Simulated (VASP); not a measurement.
# KMnF3 (Pm-3m) in VASP: further runs, part 2 of 2

VASP 6.6.1.

### 4 Single point, r2SCAN, collinear spin, ferromagnetic start (12.92 Å³/atom)

This run uses another cell than the first one, of 12.92 Å³/atom.

POSCAR reads:

```
KMnF3
1.0
    4.0127705322      0.0000000000      0.0000000000
    0.0000000000      4.0127705322      0.0000000000
    0.0000000000      0.0000000000      4.0127705322
K Mn F
1 1 3
Direct
    0.5000000000      0.5000000000      0.5000000000
    0.0000000000      0.0000000000      0.0000000000
    0.5000000000      0.0000000000      0.0000000000
    0.0000000000      0.5000000000      0.0000000000
    0.0000000000      0.0000000000      0.5000000000
```

INCAR.step1 reads:

```
SYSTEM = KMnF3
  ALGO = Normal
  EDIFF = 1E-4
  ENCUT = 520
  GGA = PE
  ISMEAR = 0
  ISPIN = 2
  LASPH = .TRUE.
  LCHARG = .FALSE.
  LMAXMIX = 4
  LREAL = .FALSE.
  LWAVE = .TRUE.
  MAGMOM = 0 4.65 0 0 0
  NBANDS = 34
  NELM = 150
  PREC = Accurate
  SIGMA = 0.02
```

INCAR.step2 reads:

```
SYSTEM = KMnF3
  ALGO = Normal
  EDIFF = 1E-6
  ENCUT = 520
  ISIF = 2
  ISMEAR = 0
  ISPIN = 2
  ISTART = 1
  LASPH = .TRUE.
  LCHARG = .FALSE.
  LMAXMIX = 4
  LMIXTAU = .TRUE.
  LORBIT = 11
  LREAL = .FALSE.
  LWAVE = .FALSE.
  MAGMOM = 0 4.65 0 0 0
  METAGGA = R2SCAN
  NBANDS = 34
  NELM = 150
  PREC = Accurate
  SIGMA = 0.02
```

KPOINTS reads:

```
k-points
0
G
  6 6 6
  0 0 0
```

Started as:

```bash
$ cat potpaw_PBE.64/K_sv/POTCAR potpaw_PBE.64/Mn_pv/POTCAR potpaw_PBE.64/F/POTCAR > POTCAR
$ cp INCAR.step1 INCAR
$ mpirun -np 1 vasp_std > vasp.out
$ cp INCAR.step2 INCAR
$ mpirun -np 1 vasp_std > vasp.out
```

Wall time 5.5 min (1 thread of AMD EPYC 7R43 (Zen 3), shared host); peak memory 0.2 GiB.

It converged, with:

```
Free energy                                           : -44.7862 eV
Pressure                                              : 12.6 GPa
Band gap on the k mesh                                : 1.79 eV (least direct gap 2.91 eV)
Net moment                                            : 5.00 μB per cell
Site moments                                          : K -0.00; Mn +4.60; F +0.07 μB
Valence electrons inside the program's atomic spheres : K 7.67; Mn 11.46; F 6.16
```

Levels at points of the mesh, in eV from the valence-band top:
Spin up:
| k point | band 20 | band 21 | band 22 | band 23 | band 24 | band 25 | band 26 | band 27 | band 28 | band 29 |
| --- | --- | --- | --- | --- | --- | --- | --- | --- | --- | --- |
| (0.00, 0.00, 0.00) | -3.32 | -3.32 | -3.32 | -2.48 | -2.48 | 1.79 | 4.79 | 4.79 | 7.53 | 7.53 |
| (0.50, 0.00, 0.00) | -3.29 | -2.61 | -2.61 | -2.47 | -1.22 | 4.77 | 5.20 | 5.79 | 7.56 | 7.56 |
| (0.50, 0.50, 0.00) | -2.60 | -2.60 | -2.24 | -1.95 | 0.00 | 5.65 | 6.43 | 7.35 | 7.35 | 7.92 |
| (0.50, 0.50, 0.50) | -2.22 | -2.22 | -2.22 | 0.00 | 0.00 | 5.19 | 5.19 | 5.19 | 8.83 | 8.91 |
Spin down:
```csv
k point,band 15,band 16,band 17,band 18,band 19,band 20,band 21,band 22,band 23,band 24
"(0.00, 0.00, 0.00)",-6.59,-6.59,-6.29,-6.29,-6.29,2.17,2.17,2.17,2.41,3.41
"(0.50, 0.00, 0.00)",-6.93,-6.93,-6.82,-6.48,-6.48,2.31,2.93,2.93,3.49,4.04
"(0.50, 0.50, 0.00)",-7.10,-7.10,-6.83,-6.83,-5.97,2.91,2.91,3.40,3.71,5.43
"(0.50, 0.50, 0.50)",-7.80,-7.80,-5.95,-5.95,-5.95,3.44,3.44,3.44,5.43,5.43
```

Caveat: the cell stands under pressure; the PAW data sets were made with another functional, which shifts forces and pressure a little; a cell with one magnetic atom can't hold antiferromagnetic order, which such compounds often take.

### 5 Single point, r2SCAN, collinear spin, ferromagnetic start (13.36 Å³/atom)

This run uses another cell than the first one, of 13.36 Å³/atom.

POSCAR: that of step 4 with these lines changed.

```diff
@@ -2,5 +2,5 @@
 1.0
-    4.0127705322      0.0000000000      0.0000000000
-    0.0000000000      4.0127705322      0.0000000000
-    0.0000000000      0.0000000000      4.0127705322
+    4.0578616157      0.0000000000      0.0000000000
+    0.0000000000      4.0578616157      0.0000000000
+    0.0000000000      0.0000000000      4.0578616157
 K Mn F
```

INCAR.step1 reads:

```
SYSTEM = KMnF3
PREC = Accurate ; ENCUT = 520
ISMEAR = 0 ; SIGMA = 0.02
LREAL = .False. ; LASPH = .True.
NELM = 150 ; ISPIN = 2
MAGMOM = 0 4.65 0 0 0 ; LMAXMIX = 4
NBANDS = 34 ; GGA = PE
ALGO = Normal ; EDIFF = 1E-4
LWAVE = .True. ; LCHARG = .False.
```

INCAR.step2 reads:

```
SYSTEM = KMnF3
PREC = Accurate ; ENCUT = 520
EDIFF = 1E-7 ; ISMEAR = 0
SIGMA = 0.02 ; LREAL = .False.
LASPH = .True. ; NELM = 150
ALGO = Normal ; ISIF = 2
LWAVE = .False. ; LCHARG = .True.
ISPIN = 2 ; MAGMOM = 0 4.65 0 0 0
LORBIT = 11 ; LMAXMIX = 4
METAGGA = R2SCAN ; LMIXTAU = .True.
LELF = .True. ; LVHAR = .True.
NBANDS = 34 ; ISTART = 1
```

KPOINTS reads:

```
regular mesh
0
Gamma
  6 6 6
  0 0 0
```

Started as:

```bash
$ cat potpaw_PBE.64/K_sv/POTCAR potpaw_PBE.64/Mn_pv/POTCAR potpaw_PBE.64/F/POTCAR > POTCAR
$ cp INCAR.step1 INCAR
$ mpirun -np 1 vasp_std > vasp.out
$ cp INCAR.step2 INCAR
$ mpirun -np 1 vasp_std > vasp.out
```

Wall time 7.4 min (1 thread of AMD EPYC 7R43 (Zen 3), shared host); peak memory 0.19 GiB.

The run converged. Its results:

```
Free energy                                           : -44.9334 eV
Pressure                                              : 8.5 GPa
Band gap on the k mesh                                : 1.85 eV (least direct gap 3.05 eV)
Net moment                                            : 5.00 μB per cell
Site moments                                          : K -0.00; Mn +4.60; F +0.07 μB
Valence electrons inside the program's atomic spheres : K 7.66; Mn 11.41; F 6.15
```

Levels at points of the mesh, in eV from the valence-band top:
Spin up:
| k point | band 22 | band 23 | band 24 | band 25 | band 26 | band 27 |
| --- | --- | --- | --- | --- | --- | --- |
| (0.00, 0.00, 0.00) | -3.16 | -2.38 | -2.38 | 1.85 | 5.07 | 5.07 |
| (0.50, 0.00, 0.00) | -2.49 | -2.38 | -1.17 | 4.87 | 5.16 | 6.03 |
| (0.50, 0.50, 0.00) | -2.14 | -1.88 | 0.00 | 5.76 | 6.59 | 7.35 |
| (0.50, 0.50, 0.50) | -2.13 | 0.00 | 0.00 | 5.37 | 5.37 | 5.37 |
Spin down:
| k point | band 16 | band 17 | band 18 | band 19 | band 20 | band 21 | band 22 | band 23 |
| --- | --- | --- | --- | --- | --- | --- | --- | --- |
| (0.00, 0.00, 0.00) | -6.23 | -5.97 | -5.97 | -5.97 | 2.37 | 2.37 | 2.37 | 2.49 |
| (0.50, 0.00, 0.00) | -6.56 | -6.45 | -6.14 | -6.14 | 2.49 | 3.07 | 3.07 | 3.59 |
| (0.50, 0.50, 0.00) | -6.71 | -6.48 | -6.48 | -5.65 | 3.05 | 3.05 | 3.51 | 3.79 |
| (0.50, 0.50, 0.50) | -7.41 | -5.63 | -5.63 | -5.63 | 3.54 | 3.54 | 3.54 | 5.43 |

Caveat: the cell stands under pressure; the PAW data sets were made with another functional, which shifts forces and pressure a little; a cell with one magnetic atom can't hold antiferromagnetic order, which such compounds often take. r2SCAN opens gaps a little over a GGA but as a rule still falls short of measured ones.

### 6 Single point, r2SCAN, collinear spin, ferromagnetic start (13.80 Å³/atom)

This run uses another cell than the first one, of 13.80 Å³/atom.

POSCAR: that of step 5 with these lines changed.

```diff
@@ -2,5 +2,5 @@
 1.0
-    4.0578616157      0.0000000000      0.0000000000
-    0.0000000000      4.0578616157      0.0000000000
-    0.0000000000      0.0000000000      4.0578616157
+    4.1019722630      0.0000000000      0.0000000000
+    0.0000000000      4.1019722630      0.0000000000
+    0.0000000000      0.0000000000      4.1019722630
 K Mn F
```

INCAR.step1 reads:

```
PREC     = Accurate       # precision mode
ENCUT    = 520            # plane-wave cutoff, eV
ISMEAR   = 0              # smearing method
SIGMA    = 0.02           # smearing width, eV
LREAL    = F              # projectors in reciprocal space
LASPH    = T              # aspherical terms in the spheres
NELM     = 150            # most SCF steps
ISPIN    = 2              # spin polarisation
MAGMOM   = 0 4.65 0 0 0   # initial moments
LMAXMIX  = 4              # l up to which the mixer works
NBANDS   = 34             # bands
GGA      = PE             # functional
ALGO     = Normal         # electronic algorithm
EDIFF    = 1E-4           # SCF threshold, eV
LWAVE    = T              # write WAVECAR
LCHARG   = F              # write CHGCAR
```

INCAR.step2 reads:

```
PREC     = Accurate       # precision mode
ENCUT    = 520            # plane-wave cutoff, eV
EDIFF    = 1E-7           # SCF threshold, eV
ISMEAR   = 0              # smearing method
SIGMA    = 0.02           # smearing width, eV
LREAL    = F              # projectors in reciprocal space
LASPH    = T              # aspherical terms in the spheres
NELM     = 150            # most SCF steps
ALGO     = Normal         # electronic algorithm
ISIF     = 2              # what is computed and relaxed
LWAVE    = F              # write WAVECAR
LCHARG   = F              # write CHGCAR
ISPIN    = 2              # spin polarisation
MAGMOM   = 0 4.65 0 0 0   # initial moments
LORBIT   = 11             # projections on sites
LMAXMIX  = 4              # l up to which the mixer works
METAGGA  = R2SCAN         # meta-GGA
LMIXTAU  = T            
NBANDS   = 34             # bands
ISTART   = 1
```

KPOINTS reads:

```
regular mesh
0
Gamma
  6 6 6
```

Potentials or basis: VASP PAW PBE potentials, release 64 (K_sv, Mn_pv, F).

Started as:

```bash
$ cat potpaw_PBE.64/K_sv/POTCAR potpaw_PBE.64/Mn_pv/POTCAR potpaw_PBE.64/F/POTCAR > POTCAR
$ cp INCAR.step1 INCAR
$ mpirun -np 1 vasp_std > vasp.out
$ cp INCAR.step2 INCAR
$ mpirun -np 1 vasp_std > vasp.out
```

OUTCAR:

```text
PREC = Accurate
   ENCUT = 520
   EDIFF = 1E-7
   ISMEAR = 0
   LREAL = F
   LASPH = T
   NELM = 150
   ISIF = 2
   ISPIN = 2
   LORBIT = 11
   METAGGA = R2SCAN
   ISTART = 1

 ion  position               nearest neighbor table
   1  0.500  0.500  0.500-
   2  0.000  0.000  0.000-   3 2.05   4 2.05   5 2.05   5 2.05   4 2.05   3 2.05
   3  0.500  0.000  0.000-   2 2.05   2 2.05
   4  0.000  0.500  0.000-   2 2.05   2 2.05
   5  0.000  0.000  0.500-   2 2.05   2 2.05

  LATTYP: Found a simple cubic cell.
 ALAT       =     4.1019722630

  Lattice vectors:

[... 1664 lines left out ...]
     0.000000000  0.000000000  4.101972263     0.000000000  0.000000000  0.243785169

 POSITION                                       TOTAL-FORCE (eV/Angst)
 -----------------------------------------------------------------------------------
      2.05099      2.05099      2.05099         0.000000      0.000000      0.000000
      0.00000      0.00000      0.00000         0.000000      0.000000      0.000000
      2.05099      0.00000      0.00000         0.000000      0.000000      0.000000
      0.00000      2.05099      0.00000         0.000000      0.000000      0.000000
      0.00000      0.00000      2.05099         0.000000      0.000000      0.000000
 -----------------------------------------------------------------------------------
    total drift:                                0.000000      0.000000     -0.000000

  FREE ENERGIE OF THE ION-ELECTRON SYSTEM (eV)
  ---------------------------------------------------
  free  energy   TOTEN  =       -45.0296723864 eV

  energy  without entropy=      -45.0296723864  energy(sigma->0) =      -45.02967239

 total charge

# of ion       s       p       d       tot
------------------------------------------
    1        1.955   5.680   0.020   7.655
    2        0.191   6.178   5.001  11.370
    3        1.737   4.407   0.000   6.145
    4        1.737   4.407   0.000   6.145
    5        1.737   4.407   0.000   6.145
--------------------------------------------------
tot          7.358  25.080   5.021  37.459

 magnetization (x)

# of ion       s       p       d       tot
------------------------------------------
    1       -0.000  -0.001   0.000  -0.001
    2        0.021   0.024   4.564   4.609
    3        0.008   0.060   0.000   0.068
    4        0.008   0.060   0.000   0.068
    5        0.008   0.060   0.000   0.068
--------------------------------------------------
tot          0.044   0.204   4.564   4.811
```

OUTCAR.step1:

```text
PREC = Accurate
   ENCUT = 520
   ISMEAR = 0
   LREAL = F
[... 1687 lines left out ...]
      0.00000      0.00000      0.00000         0.000000      0.000000      0.000000
      2.05099      0.00000      0.00000         0.000000      0.000000      0.000000
      0.00000      2.05099      0.00000         0.000000      0.000000      0.000000
      0.00000      0.00000      2.05099         0.000000      0.000000      0.000000
 -----------------------------------------------------------------------------------
    total drift:                                0.000000      0.000000     -0.000000

  FREE ENERGIE OF THE ION-ELECTRON SYSTEM (eV)
  ---------------------------------------------------
  free  energy   TOTEN  =       -28.1312517809 eV

  energy  without entropy=      -28.1312517809  energy(sigma->0) =      -28.13125178
```

It took 7.5 min on 1 thread of AMD EPYC 7R43 (Zen 3), shared host; peak memory 0.22 GiB.

Results:

```yaml
Free_energy: -45.0297 eV
Pressure: 5.1 GPa
Band_gap_on_the_k_mesh: 1.91 eV (least direct gap 3.18 eV)
Net_moment: 5.00 μB per cell
Site_moments: K -0.00; Mn +4.61; F +0.07 μB
Valence_electrons_inside_the_program's_atomic_spheres: K 7.66; Mn 11.37; F 6.14
```

Caveat: the cell stands under pressure; the PAW data sets were made with another functional, which shifts forces and pressure a little; a cell with one magnetic atom can't hold antiferromagnetic order, which such compounds often take.

### 7 Single point, r2SCAN, collinear spin, ferromagnetic start (14.24 Å³/atom)

This run uses another cell than the first one, of 14.24 Å³/atom.

POSCAR: that of step 6 with these lines changed.

```diff
@@ -2,5 +2,5 @@
 1.0
-    4.1019722630      0.0000000000      0.0000000000
-    0.0000000000      4.1019722630      0.0000000000
-    0.0000000000      0.0000000000      4.1019722630
+    4.1451540917      0.0000000000      0.0000000000
+    0.0000000000      4.1451540917      0.0000000000
+    0.0000000000      0.0000000000      4.1451540917
 K Mn F
```

INCAR.step1 reads:

```
SYSTEM = KMnF3
PREC = Accurate ; ENCUT = 520
ISMEAR = 0 ; SIGMA = 0.02
LREAL = .False. ; LASPH = .True.
NELM = 150 ; ISPIN = 2
MAGMOM = 0 4.65 0 0 0 ; LMAXMIX = 4
NBANDS = 34 ; GGA = PE
ALGO = Normal ; EDIFF = 1E-4
LWAVE = .True. ; LCHARG = .False.
```

INCAR.step2 reads:

```
SYSTEM = KMnF3
PREC = Accurate ; ENCUT = 520
EDIFF = 1E-6 ; ISMEAR = 0
SIGMA = 0.02 ; LREAL = .False.
LASPH = .True. ; NELM = 150
ALGO = Normal ; ISIF = 2
LWAVE = .False. ; LCHARG = .True.
ISPIN = 2 ; MAGMOM = 0 4.65 0 0 0
LORBIT = 11 ; LMAXMIX = 4
METAGGA = R2SCAN ; LMIXTAU = .True.
LELF = .True. ; LVHAR = .True.
NBANDS = 34 ; ISTART = 1
```

KPOINTS reads:

```
Automatic mesh
0
Gamma
  6 6 6
  0 0 0
```

Started as:

```bash
$ cat potpaw_PBE.64/K_sv/POTCAR potpaw_PBE.64/Mn_pv/POTCAR potpaw_PBE.64/F/POTCAR > POTCAR
$ cp INCAR.step1 INCAR
$ mpirun -np 1 vasp_std > vasp.out
$ cp INCAR.step2 INCAR
$ mpirun -np 1 vasp_std > vasp.out
```

Run time: 6.7 min. Hardware: 1 thread of AMD EPYC 7R43 (Zen 3), shared host; peak memory 0.23 GiB.

It converged, with:

| Property | Result |
| --- | --- |
| Free energy | -45.0832 eV |
| Pressure | 2.3 GPa |
| Band gap on the k mesh | 1.97 eV (least direct gap 3.30 eV) |
| Net moment | 5.00 μB per cell |
| Site moments | K -0.00; Mn +4.62; F +0.07 μB |
| Valence electrons inside the program's atomic spheres | K 7.65; Mn 11.33; F 6.14 |

Levels at points of the mesh, in eV from the valence-band top:
Spin up:
| k point | band 21 | band 22 | band 23 | band 24 | band 25 | band 26 | band 27 | band 28 |
| --- | --- | --- | --- | --- | --- | --- | --- | --- |
| (0.00, 0.00, 0.00) | -2.87 | -2.87 | -2.22 | -2.22 | 1.97 | 5.57 | 5.57 | 8.12 |
| (0.50, 0.00, 0.00) | -2.27 | -2.27 | -2.22 | -1.10 | 5.07 | 5.08 | 6.46 | 8.02 |
| (0.50, 0.50, 0.00) | -2.26 | -1.96 | -1.75 | 0.00 | 5.93 | 6.87 | 7.35 | 7.35 |
| (0.50, 0.50, 0.50) | -1.95 | -1.95 | 0.00 | 0.00 | 5.71 | 5.71 | 5.71 | 8.94 |
Spin down:
```tsv
k point	band 17	band 18	band 19	band 20	band 21	band 22
(0.00, 0.00, 0.00)	-5.37	-5.37	-5.37	2.65	2.73	2.73
(0.50, 0.00, 0.00)	-5.77	-5.51	-5.51	2.83	3.32	3.32
(0.50, 0.50, 0.00)	-5.83	-5.83	-5.05	3.30	3.30	3.70
(0.50, 0.50, 0.50)	-5.04	-5.04	-5.04	3.73	3.73	3.73
```

Caveat: the PAW data sets were made with another functional, which shifts forces and pressure a little; a cell with one magnetic atom can't hold antiferromagnetic order, which such compounds often take.

### 8 The runs side by side

```tsv
cell	cutoff (eV)	gap on the mesh (eV)	pressure (GPa)	moment (μB)
a = 4.229 Å, 5 atoms	660	2.09	-2.3	5.00
a = 4.270 Å, 5 atoms	660	2.15	-3.9	5.00
a = 4.013 Å, 5 atoms	520	1.79	12.6	5.00
a = 4.058 Å, 5 atoms	520	1.85	8.5	5.00
a = 4.102 Å, 5 atoms	520	1.91	5.1	5.00
a = 4.145 Å, 5 atoms	520	1.97	2.3	5.00
```

Alike in all rows: task single point; level r2SCAN; potentials or basis VASP PAW PBE potentials, release 64 (K_sv, Mn_pv, F); spin collinear, ferromagnetic start; k mesh 6 × 6 × 6; smearing gaussian 0.02 eV.

Caveats: the PAW data sets were made with another functional, which shifts forces and pressure a little; a cell with one magnetic atom can't hold antiferromagnetic order, which such compounds often take; the cell stands under pressure (at least some runs); the cell stands under tension (at least some runs).

Absolute energies hang on the potentials; compare differences alone.
